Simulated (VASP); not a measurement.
# FeI2 (P-3m1) in VASP: single point with PBEsol

Aim: the single point of FeI2 with PBEsol.

Program: VASP 6.6.1. These are calculated values, not measurements. Logs are shortened: lines on timing, memory, paths and dates and some standing lists are left out, and cuts for length are marked.

## Step 1: The cell of the first run

The structure is trigonal, space group P-3m1 (No. 164). Conventional cell: a = 3.919 Å, b = 3.919 Å, c = 7.199 Å, α = 90.00°, β = 90.00°, γ = 120.00°. Fe (site symmetry -3m) has 6 I at 2.77 Å within 3.7 Å. I (site symmetry 3m) has 3 Fe at 2.77 Å within 3.7 Å.

## Step 2: Single point, PBEsol, collinear spin, ferromagnetic start (31.91 Å³/atom)

The input, INCAR:

```
  PREC = Accurate
  ENCUT = 520
  EDIFF = 1E-6
  ISMEAR = 0
  SIGMA = 0.1
  LREAL = False
  LASPH = True
  NELM = 150
  ALGO = Normal
  ISIF = 2
  LWAVE = False
  LCHARG = False
  ISPIN = 2
  MAGMOM = 3.73 0.19 0.19
  LORBIT = 11
  LMAXMIX = 4
  GGA = PS
  NBANDS = 22
```

The input, KPOINTS:

```
Automatic mesh
0
Gamma
  12 12 6
```

The input, POSCAR:

```
FeI2
1.0
    3.9185799276      0.0000000000      0.0000000000
   -1.9592899638      3.3935897641      0.0000000000
    0.0000000000      0.0000000000      7.1986962288
Fe I
1 2
Direct
    0.0000000000      0.0000000000      0.0000000000
    0.3333333333      0.6666666667      0.2225735900
    0.6666666667      0.3333333333      0.7774264100
```

Potentials or basis: VASP PAW PBE potentials, release 64 (Fe, I).

Launch:

```sh
$ cat potpaw_PBE.64/Fe/POTCAR potpaw_PBE.64/I/POTCAR > POTCAR
$ mpirun -np 1 vasp_std > vasp.out
```

OUTCAR:

```text
PREC = Accurate
   ENCUT = 520
   EDIFF = 1E-6
   ISMEAR = 0
   LREAL = False
   LASPH = True
   NELM = 150
   ISIF = 2
   ISPIN = 2
   LORBIT = 11
   GGA = PS

 ion  position               nearest neighbor table
   1  0.000  0.000  0.000-   2 2.77   3 2.77   3 2.77   2 2.77   3 2.77   2 2.77
   2  0.333  0.667  0.223-   1 2.77   1 2.77   1 2.77
   3  0.667  0.333  0.777-   1 2.77   1 2.77   1 2.77

  LATTYP: Found a hexagonal cell.
 ALAT       =     3.9185799276
 C/A-ratio  =     1.8370676015

  Lattice vectors:

 A1 = (   3.9185799276,   0.0000000000,   0.0000000000)
 A2 = (  -1.9592899638,   3.3935897641,   0.0000000000)
 A3 = (   0.0000000000,   0.0000000000,   7.1986962288)

Analysis of symmetry for initial positions (statically):
=====================================================================
 Subroutine PRICEL returns:
 Original cell was already a primitive cell.

 Routine SETGRP: Setting up the symmetry group for a
 hexagonal supercell.

 Subroutine GETGRP returns: Found 12 space group operations
 (whereof 12 operations were pure point group operations)
 out of a pool of 24 trial point group operations.

The static configuration has the point symmetry D_3d.

Analysis of symmetry for dynamics (positions and initial velocities):
=====================================================================
 Subroutine PRICEL returns:
 Original cell was already a primitive cell.

 Routine SETGRP: Setting up the symmetry group for a
 hexagonal supercell.

 Subroutine GETGRP returns: Found 12 space group operations
 (whereof 12 operations were pure point group operations)
 out of a pool of 24 trial point group operations.

The dynamic configuration has the point symmetry D_3d.

Analysis of structural, dynamic, and magnetic symmetry:
=====================================================================
 Subroutine PRICEL returns:
 Original cell was already a primitive cell.

 Routine SETGRP: Setting up the symmetry group for a
 hexagonal supercell.

 Subroutine GETGRP returns: Found 12 space group operations
 (whereof 12 operations were pure point group operations)
 out of a pool of 24 trial point group operations.

The overall configuration has the point symmetry D_3d.

 Subroutine INISYM returns: Found 12 space group operations
 (whereof 12 operations are pure point group operations),
 and found     1 'primitive' translations

----------------------------------------------------------------------------------------

                                     Primitive cell

  volume of cell :      95.7286

  direct lattice vectors                    reciprocal lattice vectors
     3.918579928  0.000000000  0.000000000     0.255194488  0.147336607  0.000000000
    -1.959289964  3.393589764  0.000000000     0.000000000  0.294673213  0.000000000
     0.000000000  0.000000000  7.198696229     0.000000000  0.000000000  0.138914043

  length of vectors
     3.918579928  3.918579928  7.198696229     0.294673213  0.294673213  0.138914043

  position of ions in fractional coordinates (direct lattice)
     0.000000000  0.000000000  0.000000000
     0.333333333  0.666666667  0.222573590
     0.666666667  0.333333333  0.777426410

  ion indices of the primitive-cell ions
   primitive index   ion index
                 1           1
                 2           2
                 3           3

----------------------------------------------------------------------------------------

 KPOINTS: Automatic mesh

Automatic generation of k-mesh.
 Grid dimensions read from file:
 generate k-points for:   12   12    6

 Generating k-lattice:

  Cartesian coordinates                     Fractional coordinates (reciprocal lattice)
     0.021266207  0.012278051  0.000000000     0.083333333 -0.000000000  0.000000000
     0.000000000  0.024556101  0.000000000     0.000000000  0.083333333  0.000000000
     0.000000000  0.000000000  0.023152341     0.000000000  0.000000000  0.166666667

  Length of vectors
     0.024556101  0.024556101  0.023152341

  Shift w.r.t. Gamma in fractional coordinates (k-lattice)
     0.000000000  0.000000000  0.000000000

 Subroutine IBZKPT returns following result:
 ===========================================

 Found    100 irreducible k-points:

 Following reciprocal coordinates:
            Coordinates               Weight
  0.000000  0.000000  0.000000      1.000000
  0.083333 -0.000000  0.000000      6.000000
  0.166667 -0.000000  0.000000      6.000000
  0.250000 -0.000000  0.000000      6.000000
  0.333333 -0.000000  0.000000      6.000000
  0.416667 -0.000000  0.000000      6.000000
[... 16 lines left out ...]
  0.166667 -0.000000  0.166667      6.000000
  0.000000  0.166667  0.166667      6.000000
 [... further k-points ...]
   k-points           NKPTS =    100   k-points in BZ     NKDIM =    100   number of bands    NBANDS=     22
   number of dos      NEDOS =    301   number of ions     NIONS =      3
   total plane-waves  NPLWV =  48600
   dimension x,y,z NGX =    30 NGY =   30 NGZ =   54
   dimension x,y,z NGXF=    60 NGYF=   60 NGZF=  108
   ions per type =               1   2
   NGX,Y,Z   is equivalent  to a cutoff of  12.73, 12.73, 12.47 a.u.
   NGXF,Y,Z  is equivalent  to a cutoff of  25.46, 25.46, 24.94 a.u.
 SYSTEM =  unknown system
   PREC   = accura    normal or accurate (medium, high low for compatibility)
   ISTART =      0    job   : 0-new  1-cont  2-samecut
   ICHARG =      2    charge: 1-file 2-atom 10-const
   ISPIN  =      2    spin polarized calculation?
   LNONCOLLINEAR =      F non collinear calculations
   LSORBIT =      F    spin-orbit coupling
   LASPH  =      T    aspherical Exc in radial PAW
   ENCUT  =  520.0 eV  38.22 Ry    6.18 a.u.   7.29  7.29 13.38*2*pi/ulx,y,z
   NELM   =    150;   NELMIN=  2; NELMDL= -5     # of ELM steps
   EDIFF  = 0.1E-05   stopping-criterion for ELM
   LREAL  =      F    real-space projection
   EDIFFG = 0.1E-04   stopping-criterion for IOM
   NSW    =      0    number of steps for IOM
   IBRION =     -1    ionic relax: 0-MD 1-quasi-New 2-CG
   NFREE  =      0    steps in history (QN), initial steepest desc. (CG)
   ISIF   =      2    stress and relaxation
   ISYM   =      2    0-nonsym 1-usesym 2-fastsym
   POTIM  = 0.5000    time-step for ionic-motion
   TEBEG  =    0.0;   TEEND  =   0.0 temperature during run
   PSTRESS=    0.0 pullay stress
   NELECT =      22.0000    total number of electrons
   NUPDOWN=      -1.0000    fix difference up-down
   EMIN   =  10.00;   EMAX   =-10.00  energy-range for DOS
   EFERMI =   0.00;   METHOD = LEGACY
   ISMEAR =     0;   SIGMA  =   0.10  broadening in eV -4-tet -1-fermi 0-gaus
   EFERMI_NEDOS =   21; number of points for ismear=-14 and -15
   IALGO  =     38    algorithm
   IMIX   =      4    mixing-type and parameters
     AMIX     =   0.40;   BMIX     =  1.00
     AMIX_MAG =   1.60;   BMIX_MAG =  1.00
  volume/ion in A,a.u.               =      31.91       215.34
  Fermi-wavevector in a.u.,A,eV,Ry     =   1.002771  1.894962 13.681333  1.005550
  Thomas-Fermi vector in A             =   2.135280
   LORBIT       =     11    0 simple, 1 ext, 2 COOP (PROOUT), +10 PAW based schemes
   GGA     = PS    functional components
   LHFCALC =     F    Hartree Fock is set to
   AEXX    =    0.0000 exact exchange contribution
   IVDW    =     0    specifies the selected vdW correction
   LEPSILON=     F    determine dielectric tensor
   LRPA    =     F    only Hartree local field effects (RPA)
 spin polarized calculation
 Gauss-broadening in eV      SIGMA  =   0.10
  energy-cutoff  :      520.00
  volume of cell :       95.73
 maximum number of plane-waves:      2607
 NGX is ok and might be reduce to    30
   NGX = 15   NGY = 15   NGZ = 27

 number of electron      22.0000002 magnetization       3.9986497

 Free energy of the ion-electron system (eV)
  ---------------------------------------------------
  ext. energy  EPLUGINS =         0.00000000
  ---------------------------------------------------
  free energy    TOTEN  =       -12.58699013 eV

  energy without entropy =      -12.57460482  energy(sigma->0) =      -12.58079748

 E-fermi :   3.9592     XC(G=0):  -8.8419

 val. band max:        3.9131787757   @ k =   0.0833   0.0833   0.0000
 cond. band min:       3.9810312699   @ k =   0.2500   0.2500   0.5000
 fundamental gap:      0.0678524942
 Fermi energy:         3.9592400325

 spin component 1

 k-point     1 :       0.0000    0.0000    0.0000
  band No.  band energies     occupation
      1     -10.0256      1.00000
      2      -9.1849      1.00000
      3      -1.5738      1.00000
      4      -0.2003      1.00000
      5      -0.2003      1.00000
      6       0.9161      1.00000
[... 14 lines left out ...]
     21      12.9688      0.00000
     22      13.7203      0.00000
[... 552 lines left out ...]
  band No.  band energies     occupation
      1      -9.8118      1.00000
      2      -9.1002      1.00000
      3      -1.2497      1.00000
      4      -0.4151      1.00000
      5      -0.1563      1.00000
      6       0.5363      1.00000
[... 14 lines left out ...]
     21      12.5657      0.00000
     22      12.7556      0.00000

 [... further k-points ...]

 spin component 2

 k-point     1 :       0.0000    0.0000    0.0000
  band No.  band energies     occupation
      1      -9.8284      1.00000
      2      -9.0024      1.00000
      3      -1.1614      1.00000
      4       1.5437      1.00000
      5       1.5437      1.00000
      6       2.4523      1.00000
[... 14 lines left out ...]
     21      13.4931      0.00000
     22      13.8515      0.00000
[... 552 lines left out ...]
  band No.  band energies     occupation
      1      -9.6165      1.00000
      2      -8.9134      1.00000
      3      -0.8305      1.00000
      4       0.8029      1.00000
      5       1.4967      1.00000
      6       1.5214      1.00000
[... 14 lines left out ...]
     21      12.9352      0.00000
     22      13.1469      0.00000

 [... further k-points ...]
[... 5 lines left out ...]
  --------------------------------------------------------------------------------------
  -------------------------------------------------------------------------------------
  Total       -0.2021979     -0.2021979     -0.1985769     -0.0000000      0.0000000      0.0000000
  in kB       -3.3841168     -3.3841168     -3.3235136     -0.0000000      0.0000000      0.0000000
  external PRESSURE =      -3.3639158 kB  Pullay stress =       0.0000000 kB

 VOLUME and BASIS-vectors are now :
 -----------------------------------------------------------------------------
  energy-cutoff  :      520.00
  volume of cell :       95.73
      direct lattice vectors                 reciprocal lattice vectors
     3.918579928  0.000000000  0.000000000     0.255194488  0.147336607  0.000000000
    -1.959289964  3.393589764  0.000000000     0.000000000  0.294673213  0.000000000
     0.000000000  0.000000000  7.198696229     0.000000000  0.000000000  0.138914043

 POSITION                                       TOTAL-FORCE (eV/Angst)
 -----------------------------------------------------------------------------------
      0.00000      0.00000      0.00000        -0.000000      0.000000      0.000000
     -0.00000      2.26239      1.60224         0.000000      0.000000      0.003643
      1.95929      1.13120      5.59646        -0.000000     -0.000000     -0.003643
 -----------------------------------------------------------------------------------
    total drift:                                0.000000     -0.000000      0.000000

  FREE ENERGIE OF THE ION-ELECTRON SYSTEM (eV)
  ---------------------------------------------------
  free  energy   TOTEN  =       -12.5869901338 eV

  energy  without entropy=      -12.5746048214  energy(sigma->0) =      -12.58079748

 total charge

# of ion       s       p       d       tot
------------------------------------------
    1        0.308   0.310   6.085   6.702
    2        1.511   2.755   0.032   4.298
    3        1.511   2.755   0.032   4.298
--------------------------------------------------
tot          3.330   5.820   6.148  15.299

 magnetization (x)

# of ion       s       p       d       tot
------------------------------------------
    1        0.023   0.022   3.317   3.362
    2        0.011   0.165   0.001   0.178
    3        0.011   0.165   0.001   0.178
--------------------------------------------------
tot          0.045   0.353   3.320   3.718
```

Run time: 15 min. Hardware: 1 thread of Intel Xeon 8259CL, shared host; peak memory 0.48 GiB.

Results:

* Free energy: -12.5870 eV
* Pressure: -0.3 GPa
* Largest force: 0.004 eV/Å
* Band gap on the k mesh: zero (filled and empty bands overlap)
* Net moment: 4.00 μB per cell
* Site moments: Fe +3.36; I +0.18 μB
* Valence electrons inside the program's atomic spheres: Fe 6.70; I 4.30

Forces on the atoms (eV/Å):
```
Fe   0.000  0.000  0.000
I    0.000  0.000  0.004
I    0.000  0.000 -0.004
```

Caveat: the PAW data sets were made with another functional, which shifts forces and pressure a little; spin-orbit coupling is left out, which moves the levels of the heavy elements; this functional lacks dispersion, which binds layers or chains, so the pressure and a relaxed spacing across them are unreliable; semilocal functionals often make such compounds metallic where correlation or magnetic order opens a gap, which also shifts bond lengths.

The gap in the log of VASP goes by the Fermi energy; the results here count the filled bands.